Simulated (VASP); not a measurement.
Input of a VASP 6.6.1 run:

File INCAR:

```
SYSTEM = TiI3
  PREC = Accurate
  ENCUT = 500
  EDIFF = 1E-6
  ISMEAR = 0
  SIGMA = 0.05
  LREAL = .FALSE.
  LASPH = .TRUE.
  NELM = 200
  ALGO = Normal
  ISIF = 2
  LWAVE = .FALSE.
  LCHARG = .TRUE.
  ISPIN = 2
  MAGMOM = 1 1 0 0 0 0 0 0
  LORBIT = 11
  LMAXMIX = 4
  LDAU = .TRUE.
  LDAUTYPE = 2
  LDAUL = 2 -1
  LDAUU = 5 0
  LDAUJ = 0 0
  LDAUPRINT = 1
  GGA = PS
  LELF = .TRUE.
  LVHAR = .TRUE.
  NBANDS = 47
  GGA_COMPAT = .FALSE.
```

File KPOINTS:

```
regular mesh
0
G
  4 4 4
  0 0 0
```

File POSCAR:

```
TiI3
1.0
    7.1416008900      0.0000000000      0.0000000000
   -3.5708004500      6.1848078000      0.0000000000
    0.0000000000      0.0000000000      6.5101996400
Ti I
2 6
Direct
    0.0000000000      0.0000000000      0.0000000000
    0.0000000000      0.0000000000      0.5000000000
    0.3170500000      0.0000000000      0.2500000000
    0.3170500000      0.3170500000      0.7500000000
    0.0000000000      0.3170500000      0.2500000000
    0.6829500000      0.0000000000      0.7500000000
    0.6829500000      0.6829500000      0.2500000000
    0.0000000000      0.6829500000      0.7500000000
```

Potentials or basis: VASP PAW PBE potentials, release 64 (Ti_sv, I).

The run is started by

```sh
$ cat potpaw_PBE.64/Ti_sv/POTCAR potpaw_PBE.64/I/POTCAR > POTCAR
$ mpirun -np 1 vasp_std > vasp.out
```

**Question.** Predict the largest force.

**Answer.** 0.323 eV/Å.

**Question.** Estimate the band gap on the k mesh.

**Answer.** 1.88 eV (least direct gap 1.91 eV).

Forces on the atoms (eV/Å):
```
Ti   0.000  0.000  0.000
Ti   0.000  0.000  0.000
I    0.323  0.000  0.000
I    0.162  0.280  0.000
I   -0.162  0.280  0.000
I   -0.323  0.000  0.000
I   -0.162 -0.280  0.000
I    0.162 -0.280  0.000
```

Caveat: the PAW data sets were made with another functional, which shifts forces and pressure a little; spin-orbit coupling is left out, which moves the levels of the heavy elements. A k mesh can miss the band edges.

Timing: the PBEsol+U single point behind this (8 atoms in its input) took 16 min of wall time on one MPI rank of Intel Xeon 8259CL. The host was shared with other jobs.
